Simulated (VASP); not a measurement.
# Nb3Cl8: structure and properties in VASP, part 5 of 7

Aim: relax Nb3Cl8, then compute properties on the relaxed cell. The start is a computed cell from the Materials Project.

VASP 6.6.1, plane waves and PAW; the level of theory is named at each step.

Still holding for the runs below: The k-mesh is coarse for a metal.

So far. Step 3 (Second relaxation): It ends with a largest force of 0.007 eV/Å and a pressure of 0.00 GPa. The volume moved by under 0.01 %: the run met its threshold at the first step. Step 4 (Single point with fields (PBEsol)): In this run the pressure is -0.02 GPa, small enough to go on. The relaxed cell has a = 6.686, c = 12.642 Å (conventional setting).

## Step 5: Bands along the symmetry lines (PBEsol)

Level of this step: PBEsol; plane waves and PAW (Nb_sv, Cl) (VASP).

The mesh alone shows little of the dispersion and can miss band extrema, so KPOINTS_OPT adds a path through the symmetry points after the self-consistent cycle.

INCAR reads:

```
SYSTEM = Nb3Cl8
PREC = Accurate
ENCUT = 400
EDIFF = 1E-06
NELM = 100
ISMEAR = 0
SIGMA = 0.05
LREAL = Auto
ALGO = Fast
GGA = PS
NBANDS = 143
LASPH = .TRUE.
LORBIT = 11
LWAVE = .FALSE.
LCHARG = .FALSE.
KPAR = 4
NCORE = 2
```

POSCAR reads:

```
Nb3Cl8
1.0
    6.6855650458      0.0000000000      0.0000000000
   -3.3427825229      5.7898691683      0.0000000000
    0.0000000000      0.0000000000     12.6420887623
Nb Cl
6 16
Direct
    0.5273686815      0.0547373630      0.2454809153
    0.9452626370      0.4726313185      0.2454809153
    0.5273686815      0.4726313185      0.2454809153
    0.4726313185      0.9452626370      0.7545190847
    0.4726313185      0.5273686815      0.7545190847
    0.0547373630      0.5273686815      0.7545190847
    0.6666666700      0.3333333300      0.1029398267
    0.3333333300      0.6666666700      0.8970601733
    0.3333333300      0.6666666700      0.3508361438
    0.6666666700      0.3333333300      0.6491638562
    0.6707891619      0.8353945860      0.1399348958
    0.1646054140      0.8353945860      0.1399348958
    0.1646054140      0.3292108381      0.1399348958
    0.8353945860      0.1646054140      0.8600651042
    0.3292108381      0.1646054140      0.8600651042
    0.8353945860      0.6707891619      0.8600651042
    0.3381653616      0.1690826808      0.3747884694
    0.8309173192      0.1690826808      0.3747884694
    0.8309173192      0.6618346384      0.3747884694
    0.1690826808      0.8309173192      0.6252115306
    0.6618346384      0.8309173192      0.6252115306
    0.1690826808      0.3381653616      0.6252115306
```

KPOINTS reads:

```
Automatic mesh
0
Gamma
5 5 2
0 0 0
```

KPOINTS_OPT reads:

```
Line mode
12
Line-mode
Reciprocal
  0.00000000   0.00000000   0.00000000 GAMMA
  0.50000000   0.00000000   0.00000000 M

  0.50000000   0.00000000   0.00000000 M
  0.33333333   0.33333333   0.00000000 K

  0.33333333   0.33333333   0.00000000 K
  0.00000000   0.00000000   0.00000000 GAMMA

  0.00000000   0.00000000   0.00000000 GAMMA
  0.00000000   0.00000000   0.50000000 A

  0.00000000   0.00000000   0.50000000 A
  0.50000000   0.00000000   0.50000000 L

  0.50000000   0.00000000   0.50000000 L
  0.33333333   0.33333333   0.50000000 H

  0.33333333   0.33333333   0.50000000 H
  0.00000000   0.00000000   0.50000000 A

  0.50000000   0.00000000   0.50000000 L
  0.50000000   0.00000000   0.00000000 M

  0.33333333   0.33333333   0.00000000 K
  0.33333333   0.33333333   0.50000000 H
```

Potentials, in the order of the species: Nb_sv and Cl (PBE family, release 64).

Command:

```bash
mpirun -np 8 vasp_std
```

The program printed:

```text
[... set-up lines as in an earlier step ...]
 entering main loop
       N       E                     dE             d eps       ncg     rms          rms(c)
DAV:   1     0.157928005390E+04    0.15793E+04   -0.81448E+04  3060   0.102E+03
DAV:   2     0.267648315261E+02   -0.15525E+04   -0.14758E+04  3785   0.353E+02
DAV:   3    -0.120637235648E+03   -0.14740E+03   -0.14469E+03  3856   0.967E+01
DAV:   4    -0.132480142357E+03   -0.11843E+02   -0.11765E+02  5064   0.293E+01
DAV:   5    -0.132975127387E+03   -0.49499E+00   -0.49447E+00  4352   0.414E+00    0.253E+01
RMM:   6    -0.127542228619E+03    0.54329E+01   -0.10532E+01  3943   0.755E+00    0.130E+01
RMM:   7    -0.127200475834E+03    0.34175E+00   -0.49169E+00  4266   0.414E+00    0.502E+00
RMM:   8    -0.127249269563E+03   -0.48794E-01   -0.83067E-01  5154   0.216E+00    0.114E+00
RMM:   9    -0.127241276734E+03    0.79928E-02   -0.12271E-01  5153   0.849E-01    0.587E-01
RMM:  10    -0.127245236789E+03   -0.39601E-02   -0.47160E-02  5374   0.506E-01    0.291E-01
RMM:  11    -0.127246767815E+03   -0.15310E-02   -0.17636E-02  5473   0.307E-01    0.169E-01
RMM:  12    -0.127247493300E+03   -0.72549E-03   -0.77089E-03  5293   0.209E-01    0.458E-02
RMM:  13    -0.127247925848E+03   -0.43255E-03   -0.39392E-03  5463   0.137E-01    0.595E-02
WARNING in EDDRMM: call to ZHEGV failed, returncode =   8  4     64
RMM:  14    -0.127248170010E+03   -0.24416E-03   -0.19727E-03  5594   0.946E-02    0.248E-02
RMM:  15    -0.127248314947E+03   -0.14494E-03   -0.10852E-03  5574   0.659E-02    0.220E-02
WARNING in EDDRMM: call to ZHEGV failed, returncode =   6  3     59
RMM:  16    -0.127248397130E+03   -0.82183E-04   -0.60823E-04  5544   0.463E-02    0.179E-02
RMM:  17    -0.127248445336E+03   -0.48206E-04   -0.34413E-04  5405   0.335E-02    0.162E-02
WARNING in EDDRMM: call to ZHEGV failed, returncode =   8  4    100
RMM:  18    -0.127248473349E+03   -0.28013E-04   -0.20558E-04  5018   0.245E-02    0.273E-02
RMM:  19    -0.127248492547E+03   -0.19198E-04   -0.12417E-04  5407   0.191E-02    0.148E-02
WARNING in EDDRMM: call to ZHEGV failed, returncode =   6  3     88
RMM:  20    -0.127248503775E+03   -0.11228E-04   -0.74501E-05  4260   0.136E-02    0.143E-02
WARNING in EDDRMM: call to ZHEGV failed, returncode =   8  4    112
WARNING in EDDRMM: call to ZHEGV failed, returncode =   6  3    124
RMM:  21    -0.127248510663E+03   -0.68881E-05   -0.47606E-05  3989   0.105E-02    0.151E-02
 num prob  num prob WARNING in EDDRMM: call to ZHEGV failed, returncode =   6  3    102
RMM:  22    -0.127248514847E+03   -0.41835E-05   -0.28863E-05  3528   0.827E-03    0.161E-02
RMM:  23    -0.127248518318E+03   -0.34713E-05   -0.19249E-05  3235   0.725E-03    0.112E-02
 num prob WARNING in EDDRMM: call to ZHEGV failed, returncode =   6  3    109
RMM:  24    -0.127248520360E+03   -0.20418E-05   -0.12042E-05  2882   0.590E-03    0.815E-03
 num prob RMM:  25    -0.127248522128E+03   -0.17681E-05   -0.77827E-06  2736   0.529E-03    0.383E-03
RMM:  26    -0.127248523102E+03   -0.97456E-06   -0.48918E-06  2560   0.432E-03
   1 F= -.12724852E+03 E0= -.12723456E+03  d E =-.279316E-01
 Start KPOINTS_OPT (optional k-point list driver)
k-point batch [1-10\108]
       N       E                     dE             ncg
DAV:   1    -0.132692423704E+04   -0.14311E+05     3076
DAV:   2    -0.168029617433E+05   -0.15476E+05     3793
DAV:   3    -0.183095271436E+05   -0.15066E+04     3816
DAV:   4    -0.184295240122E+05   -0.12000E+03     4920
DAV:   5    -0.184349724645E+05   -0.54485E+01     4224
DAV:   6    -0.184351466234E+05   -0.17416E+00     4688
DAV:   7    -0.184351528377E+05   -0.62143E-02     4352
DAV:   8    -0.184351531425E+05   -0.30481E-03     4520
DAV:   9    -0.184351531583E+05   -0.15787E-04     3720
DAV:  10    -0.184351531591E+05   -0.84455E-06     2712
[...]
k-point batch [101-108\108]
       N       E                     dE             ncg
DAV:   1     0.579631488719E+04   -0.28030E+05     2480
DAV:   2    -0.668380700954E+04   -0.12480E+05     2996
DAV:   3    -0.787807041025E+04   -0.11943E+04     3088
DAV:   4    -0.797755797337E+04   -0.99488E+02     4056
DAV:   5    -0.798188179955E+04   -0.43238E+01     3488
DAV:   6    -0.798203888881E+04   -0.15709E+00     3904
DAV:   7    -0.798204296330E+04   -0.40745E-02     3584
DAV:   8    -0.798204317455E+04   -0.21124E-03     3640
DAV:   9    -0.798204318348E+04   -0.89369E-05     3080
DAV:  10    -0.798204318387E+04   -0.38698E-06     1968
```

Wall time 31 min (8 MPI ranks of Intel Xeon Platinum 8488C (Sapphire Rapids), shared host); peak memory 4.8 GiB; 4.1 h of CPU time.

OUTCAR, selected parts (step 5):

```text
   k-points           NKPTS =     10   k-points in BZ     NKDIM =     10   number of bands    NBANDS=    143

   NELECT =     190.0000    total number of electrons

 E-fermi :   5.3450

 k-point     1 :       0.0000    0.0000    0.0000
  band No.  band energies     occupation
    ...
     90       3.5863      2.00000
     91       4.0649      2.00000
     92       4.0649      2.00000
     93       4.1483      2.00000
     94       4.1483      2.00000
     95       5.4004      0.11724
     96       5.6230      0.00000
     97       6.2498      0.00000
     98       6.2498      0.00000
     99       6.2573      0.00000
    ...

  Total       -0.0171948     -0.0171948     -0.0171376      0.0000000     -0.0000000     -0.0000000
  in kB       -0.0562965     -0.0562965     -0.0561095      0.0000000     -0.0000000     -0.0000000
  external PRESSURE =      -0.0562341 kB  Pullay stress =       0.0000000 kB

 POSITION                                       TOTAL-FORCE (eV/Angst)
 -----------------------------------------------------------------------------------
      3.34278      0.31692      3.10339         0.000000      0.001955      0.002711
      4.73971      2.73647      3.10339        -0.001693     -0.000977      0.002711
      1.94585      2.73647      3.10339         0.001693     -0.000977      0.002711
      0.00000      5.47295      9.53870        -0.000000     -0.001955     -0.002711
      1.39693      3.05340      9.53870        -0.001693      0.000977     -0.002711
     -1.39693      3.05340      9.53870         0.001693      0.000977     -0.002711
      3.34278      1.92996      1.30137         0.000000      0.000000     -0.002670
     -0.00000      3.85991     11.34071        -0.000000      0.000000      0.002670
     -0.00000      3.85991      4.43530        -0.000000      0.000000      0.000745
      3.34278      1.92996      8.20679        -0.000000     -0.000000     -0.000745
      1.69206      4.83683      1.76907         0.003639      0.002101     -0.000631
     -1.69206      4.83683      1.76907        -0.003639      0.002101     -0.000631
     -0.00000      1.90609      1.76907         0.000000     -0.004202     -0.000631
      5.03484      0.95304     10.87302         0.003639     -0.002101      0.000631
      1.65072      0.95304     10.87302        -0.003639     -0.002101      0.000631
      3.34278      3.88378     10.87302        -0.000000      0.004202      0.000631
      1.69562      0.97897      4.73811        -0.002725     -0.001573     -0.002042
      4.98995      0.97897      4.73811         0.002725     -0.001573     -0.002042
      3.34278      3.83194      4.73811        -0.000000      0.003146     -0.002042
     -1.64716      4.81090      7.90398        -0.002725      0.001573      0.002042
      1.64716      4.81090      7.90398         0.002725      0.001573      0.002042
      0.00000      1.95793      7.90398         0.000000     -0.003146      0.002042
 -----------------------------------------------------------------------------------
    total drift:                                0.000000      0.000000      0.000000

  FREE ENERGIE OF THE ION-ELECTRON SYSTEM (eV)
  ---------------------------------------------------
  free  energy   TOTEN  =      -127.2485231025 eV

  energy  without entropy=     -127.2205915403  energy(sigma->0) =     -127.23455732

[... 7 parts as in an earlier step ...]

[... 9 further parts left out ...]
```

Spin-orbit coupling is off here; it would split degenerate levels.

This step gave:

- SCF cycles: 26
- bands: 143
- pressure: -0.005623 GPa

The electronic bands at the labelled points (eV, zero at the Fermi level; # counts the bands kept):

| point | #53 | #54 | #55 | #56 | #57 | #58 | #59 | #60 |
| --- | --- | --- | --- | --- | --- | --- | --- | --- |
| Γ | -1.20 | -1.20 | 0.06 | 0.28 | 0.90 | 0.90 | 0.91 | 0.91 |
| 0.55 of the way | -1.19 | -1.11 | -0.02 | 0.11 | 0.95 | 0.95 | 0.98 | 1.03 |
| M | -1.12 | -1.05 | -0.09 | -0.06 | 0.98 | 0.99 | 1.07 | 1.09 |
| 0.45 of the way | -1.11 | -1.06 | -0.06 | -0.03 | 0.88 | 0.91 | 1.16 | 1.16 |
| K | -1.09 | -1.09 | -0.01 | -0.01 | 0.81 | 0.86 | 1.21 | 1.21 |
| 0.55 of the way | -1.17 | -1.12 | -0.01 | 0.14 | 0.90 | 0.92 | 1.02 | 1.06 |
| Γ | -1.20 | -1.20 | 0.06 | 0.28 | 0.90 | 0.90 | 0.91 | 0.91 |
| 0.55 of the way | -1.20 | -1.20 | 0.10 | 0.25 | 0.91 | 0.91 | 0.91 | 0.91 |
| A | -1.21 | -1.21 | 0.16 | 0.20 | 0.91 | 0.91 | 0.91 | 0.91 |
| 0.45 of the way | -1.20 | -1.15 | 0.08 | 0.09 | 0.94 | 0.95 | 0.97 | 1.00 |
| L | -1.09 | -1.09 | -0.09 | -0.06 | 0.97 | 0.99 | 1.07 | 1.11 |
| 0.55 of the way | -1.10 | -1.08 | -0.04 | -0.02 | 0.87 | 0.89 | 1.17 | 1.19 |
| H | -1.10 | -1.10 | -0.01 | -0.01 | 0.82 | 0.84 | 1.22 | 1.22 |
| 0.45 of the way | -1.15 | -1.10 | 0.03 | 0.04 | 0.89 | 0.90 | 1.06 | 1.11 |
| A | -1.21 | -1.21 | 0.16 | 0.20 | 0.91 | 0.91 | 0.91 | 0.91 |
| jump to L | -1.09 | -1.09 | -0.09 | -0.06 | 0.97 | 0.99 | 1.07 | 1.11 |
| 0.45 of the way | -1.11 | -1.06 | -0.09 | -0.06 | 0.97 | 0.99 | 1.07 | 1.10 |
| M | -1.12 | -1.05 | -0.09 | -0.06 | 0.98 | 0.99 | 1.07 | 1.09 |
| jump to K | -1.09 | -1.09 | -0.01 | -0.01 | 0.81 | 0.86 | 1.21 | 1.21 |
| 0.55 of the way | -1.10 | -1.10 | -0.01 | -0.01 | 0.81 | 0.85 | 1.22 | 1.22 |
| H | -1.10 | -1.10 | -0.01 | -0.01 | 0.82 | 0.84 | 1.22 | 1.22 |

Of the projections kept (Nb, Cl), the largest for each band there; the rest of the weight can lie on other orbitals:

| point | #53 | #54 | #55 | #56 | #57 | #58 | #59 | #60 |
| --- | --- | --- | --- | --- | --- | --- | --- | --- |
| Γ | Nb 0.82 | Nb 0.82 | Nb 0.84 | Nb 0.80 | Nb 0.89 | Nb 0.89 | Nb 0.89 | Nb 0.89 |
| M | Nb 0.87 | Nb 0.85 | Nb 0.80 | Nb 0.80 | Nb 0.89 | Nb 0.89 | Nb 0.86 | Nb 0.86 |
| K | Nb 0.90 | Nb 0.91 | Nb 0.76 | Nb 0.76 | Nb 0.93 | Nb 0.93 | Nb 0.84 | Nb 0.84 |
| Γ | Nb 0.82 | Nb 0.82 | Nb 0.84 | Nb 0.80 | Nb 0.89 | Nb 0.89 | Nb 0.89 | Nb 0.89 |
| A | Nb 0.82 | Nb 0.82 | Nb 0.82 | Nb 0.81 | Nb 0.89 | Nb 0.89 | Nb 0.89 | Nb 0.89 |
| L | Nb 0.86 | Nb 0.86 | Nb 0.81 | Nb 0.79 | Nb 0.89 | Nb 0.89 | Nb 0.86 | Nb 0.86 |

There is no gap at this level.

(Part 5 of 7 ends here.)

[Lines on the potential files, build, host, timing and source positions are cut from VASP's logs without a mark.]

[Logs are printed without paths, hosts, clocks, repeated set-up lines and the standing remarks that a program may print on its own settings, such as how far it seeks lower states.]

[Hosts, paths, dates, database ids (printed as entryN), source tags and the programs' standing remarks are cut or masked in the printed files.]

[A measured line is paired with the nearest computed mode of its activity, which favours agreement.]

[In band tables of VASP the shares of atoms and orbitals are scaled to a sum of 1 inside the atoms' spheres.]
